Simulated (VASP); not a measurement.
# Sn3Bi (Fm-3m) in VASP: further runs, part 2 of 2

VASP 6.6.1.

**3. Single point, PBEsol+D3(BJ)**

This run uses another cell than the first one, of 24.80 Å³/atom.

INCAR

```
PREC = Accurate
ENCUT = 500
EDIFF = 1E-6
ISMEAR = -1
SIGMA = 0.1
LREAL = F
LASPH = T
NELM = 120
ALGO = Normal
ISIF = 2
LWAVE = F
LCHARG = F
GGA = PS
IVDW = 12
NBANDS = 36
GGA_COMPAT = F
```

KPOINTS

```
Automatic mesh
0
Gamma
  5 5 5
```

POSCAR

```
Sn3Bi
1.0
    0.0000000000      3.6740291615      3.6740291615
    3.6740291615      0.0000000000      3.6740291615
    3.6740291615      3.6740291615      0.0000000000
Sn Bi
3 1
Direct
    0.0000000000      0.0000000000      0.0000000000
    0.2500000000      0.2500000000      0.2500000000
    0.7500000000      0.7500000000      0.7500000000
    0.5000000000      0.5000000000      0.5000000000
```

Potentials or basis: VASP PAW PBE potentials, release 64 (Sn_d, Bi_d).

Started as:

```
cat potpaw_PBE.64/Sn_d/POTCAR potpaw_PBE.64/Bi_d/POTCAR > POTCAR
mpirun -np 1 vasp_std > vasp.out
```

OUTCAR:

```text
PREC = Accurate
   ENCUT = 500
   EDIFF = 1E-6
   ISMEAR = -1
   LREAL = F
   LASPH = T
   NELM = 120
   ISIF = 2
   GGA = PS
   IVDW = 12
 IVDW          = 12

 ion  position               nearest neighbor table
   1  0.000  0.000  0.000-   3 3.18   3 3.18   3 3.18   2 3.18   3 3.18   2 3.18   2 3.18   2 3.18
                             4 3.67   4 3.67   4 3.67   4 3.67   4 3.67   4 3.67
   2  0.250  0.250  0.250-   1 3.18   1 3.18   1 3.18   1 3.18   4 3.18   4 3.18   4 3.18   4 3.18
                             3 3.67   3 3.67   3 3.67   3 3.67   3 3.67   3 3.67
   3  0.750  0.750  0.750-   4 3.18   4 3.18   4 3.18   1 3.18   4 3.18   1 3.18   1 3.18   1 3.18
                             2 3.67   2 3.67   2 3.67   2 3.67   2 3.67   2 3.67
   4  0.500  0.500  0.500-   2 3.18   2 3.18   2 3.18   2 3.18   3 3.18   3 3.18   3 3.18   3 3.18
                             1 3.67   1 3.67   1 3.67   1 3.67   1 3.67   1 3.67

  LATTYP: Found a face centered cubic cell.
 ALAT       =     7.3480583230

  Lattice vectors:

 A1 = (   0.0000000000,   3.6740291615,   3.6740291615)
 A2 = (   3.6740291615,   0.0000000000,   3.6740291615)
 A3 = (   3.6740291615,   3.6740291615,   0.0000000000)

Analysis of symmetry for initial positions (statically):
=====================================================================
[... 165 lines left out ...]
 fundamental gap:      0.0966607283
 Fermi energy:         9.3028015280

 k-point     1 :       0.0000    0.0000    0.0000
  band No.  band energies     occupation
      1     -13.4269      2.00000
      2     -13.4269      2.00000
      3     -13.4269      2.00000
      4     -13.4072      2.00000
      5     -13.4072      2.00000
      6     -11.9790      2.00000
[... 379 lines left out ...]
     35      14.7023      0.00000
     36      14.7998      0.00000

------------------------ aborting loop because EDIFF is reached ----------------------------------------

 Edisp (eV)   -1.93037

 E8    (eV) :    -1.3683

  FORCE on cell =-STRESS in cart. coord.  units (eV):
  Direction    XX          YY          ZZ          XY          YZ          ZX
  --------------------------------------------------------------------------------------
  -------------------------------------------------------------------------------------
  Total       2.17018     2.17018     2.17018    -0.00000    -0.00000     0.00000
  in kB      35.05493    35.05493    35.05493    -0.00000    -0.00000     0.00000
  external pressure =       35.05 kB  Pullay stress =        0.00 kB

 VOLUME and BASIS-vectors are now :
 -----------------------------------------------------------------------------
  energy-cutoff  :      500.00
  volume of cell :       99.19
      direct lattice vectors                 reciprocal lattice vectors
     0.000000000  3.674029162  3.674029162    -0.136090373  0.136090373  0.136090373
     3.674029162  0.000000000  3.674029162     0.136090373 -0.136090373  0.136090373
     3.674029162  3.674029162  0.000000000     0.136090373  0.136090373 -0.136090373

 POSITION                                       TOTAL-FORCE (eV/Angst)
 -----------------------------------------------------------------------------------
      0.00000      0.00000      0.00000        -0.000000     -0.000000      0.000000
      1.83701      1.83701      1.83701         0.000000      0.000000      0.000000
      5.51104      5.51104      5.51104        -0.000000     -0.000000     -0.000000
      3.67403      3.67403      3.67403        -0.000000     -0.000000      0.000000
 -----------------------------------------------------------------------------------
    total drift:                               -0.000000      0.000000      0.000000

  FREE ENERGIE OF THE ION-ELECTRON SYSTEM (eV)
  ---------------------------------------------------
  free  energy   TOTEN  =       -18.4933574817 eV

  energy  without entropy=      -18.3621779834  energy(sigma->0) =      -18.42776773
```

OSZICAR:

```text
N       E                     dE             d eps       ncg     rms          rms(c)
DAV:   1     0.601456622502E+03    0.60146E+03   -0.27937E+04   732   0.240E+03
DAV:   2     0.635018722322E+02   -0.53795E+03   -0.52943E+03   720   0.584E+02
DAV:   3    -0.130013897007E+02   -0.76503E+02   -0.75557E+02   800   0.208E+02
DAV:   4    -0.165236090906E+02   -0.35222E+01   -0.35065E+01   824   0.483E+01
DAV:   5    -0.166570300293E+02   -0.13342E+00   -0.13340E+00  1020   0.859E+00    0.289E+00
DAV:   6    -0.165851747945E+02    0.71855E-01   -0.11725E-01   892   0.378E+00    0.152E+00
DAV:   7    -0.165643350045E+02    0.20840E-01   -0.68064E-02   856   0.272E+00    0.281E-01
DAV:   8    -0.165630029953E+02    0.13320E-02   -0.56211E-03   912   0.110E+00    0.904E-02
DAV:   9    -0.165629878712E+02    0.15124E-04   -0.67774E-04   912   0.296E-01    0.148E-02
DAV:  10    -0.165629848758E+02    0.29954E-05   -0.52835E-05  1036   0.649E-02    0.720E-03
DAV:  11    -0.165629855930E+02   -0.71723E-06   -0.70881E-06   744   0.263E-02
   1 F= -.18493357E+02 E0= -.18427768E+02  d E =-.131179E+00
```

It took 33 s on 1 thread of Intel Xeon 8481C, shared host; peak memory 0.25 GiB.

What came out:

| Item | Value |
| --- | --- |
| Free energy | -18.4934 eV |
| Pressure | 3.5 GPa |
| Band gap on the k mesh | zero (an odd number of electrons rules out a gap without spin polarisation) |
| Dispersion energy per atom | -0.483 eV |

Caveat: three body term missing; the cell stands under pressure; the PAW data sets were made with another functional, which shifts forces and pressure a little; spin-orbit coupling is left out, which moves the levels of the heavy elements.

**4. Single point, PBEsol+D3(BJ)**

This run uses another cell than the first one, of 26.29 Å³/atom.

INCAR

```
ALGO     = Normal         # electronic algorithm
EDIFF    = 1E-6           # SCF threshold, eV
ENCUT    = 500            # plane-wave cutoff, eV
GGA      = PS             # functional
GGA_COMPAT= False        
ISIF     = 2              # what is computed and relaxed
ISMEAR   = -1             # smearing method
IVDW     = 12             # dispersion correction
LASPH    = True           # aspherical terms in the spheres
LCHARG   = False          # write CHGCAR
LREAL    = False          # projectors in reciprocal space
LWAVE    = False          # write WAVECAR
NBANDS   = 36             # bands
NELM     = 120            # most SCF steps
PREC     = Accurate       # precision mode
SIGMA    = 0.1            # smearing width, eV
```

KPOINTS

```
k-points
0
Gamma
  5 5 5
```

POSCAR

```
Sn3Bi
1.0
    0.0000000000      3.7464092796      3.7464092796
    3.7464092796      0.0000000000      3.7464092796
    3.7464092796      3.7464092796      0.0000000000
Sn Bi
3 1
Direct
    0.0000000000      0.0000000000      0.0000000000
    0.2500000000      0.2500000000      0.2500000000
    0.7500000000      0.7500000000      0.7500000000
    0.5000000000      0.5000000000      0.5000000000
```

Started as:

```
cat potpaw_PBE.64/Sn_d/POTCAR potpaw_PBE.64/Bi_d/POTCAR > POTCAR
mpirun -np 1 vasp_std > vasp.out
```

Run time: 24 s. Hardware: 1 thread of Intel Xeon 8481C, shared host; peak memory 0.25 GiB.

The run converged. Its results:

```
Free energy                : -18.5525 eV
Pressure                   : -0.4 GPa
Band gap on the k mesh     : zero (an odd number of electrons rules out a gap without spin polarisation)
Dispersion energy per atom : -0.454 eV
```

Levels at points of the mesh, in eV from the Fermi level:
| k point | band 25 | band 26 | band 27 | band 28 | band 29 | band 30 | band 31 | band 32 | band 33 | band 34 |
| --- | --- | --- | --- | --- | --- | --- | --- | --- | --- | --- |
| (0.00, 0.00, 0.00) | -2.02 | -2.02 | -2.02 | -1.41 | -1.41 | -1.41 | -0.60 | -0.60 | -0.60 | 3.95 |

Caveat: three body term missing; the PAW data sets were made with another functional, which shifts forces and pressure a little; spin-orbit coupling is left out, which moves the levels of the heavy elements.

**5. Summary**

| cell | gap on the mesh (eV) | pressure (GPa) |
| --- | --- | --- |
| a = 5.244 Å, angles 60.0°, 4 atoms | none | 1.5 |
| a = 5.196 Å, angles 60.0°, 4 atoms | none | 3.5 |
| a = 5.298 Å, angles 60.0°, 4 atoms | none | -0.4 |

Alike in all rows: task single point; level PBEsol+D3(BJ); potentials or basis VASP PAW PBE potentials, release 64 (Sn_d, Bi_d); no spin polarisation; k mesh 5 × 5 × 5; cutoff (eV) 500; smearing fermi-dirac 0.1 eV.

Caveats: three body term missing; the PAW data sets were made with another functional, which shifts forces and pressure a little; spin-orbit coupling is left out, which moves the levels of the heavy elements; the cell stands under pressure (at least some runs).

Absolute energies hang on the potentials; compare differences alone.

The gap in the log of VASP goes by the Fermi energy; the results here count the filled bands.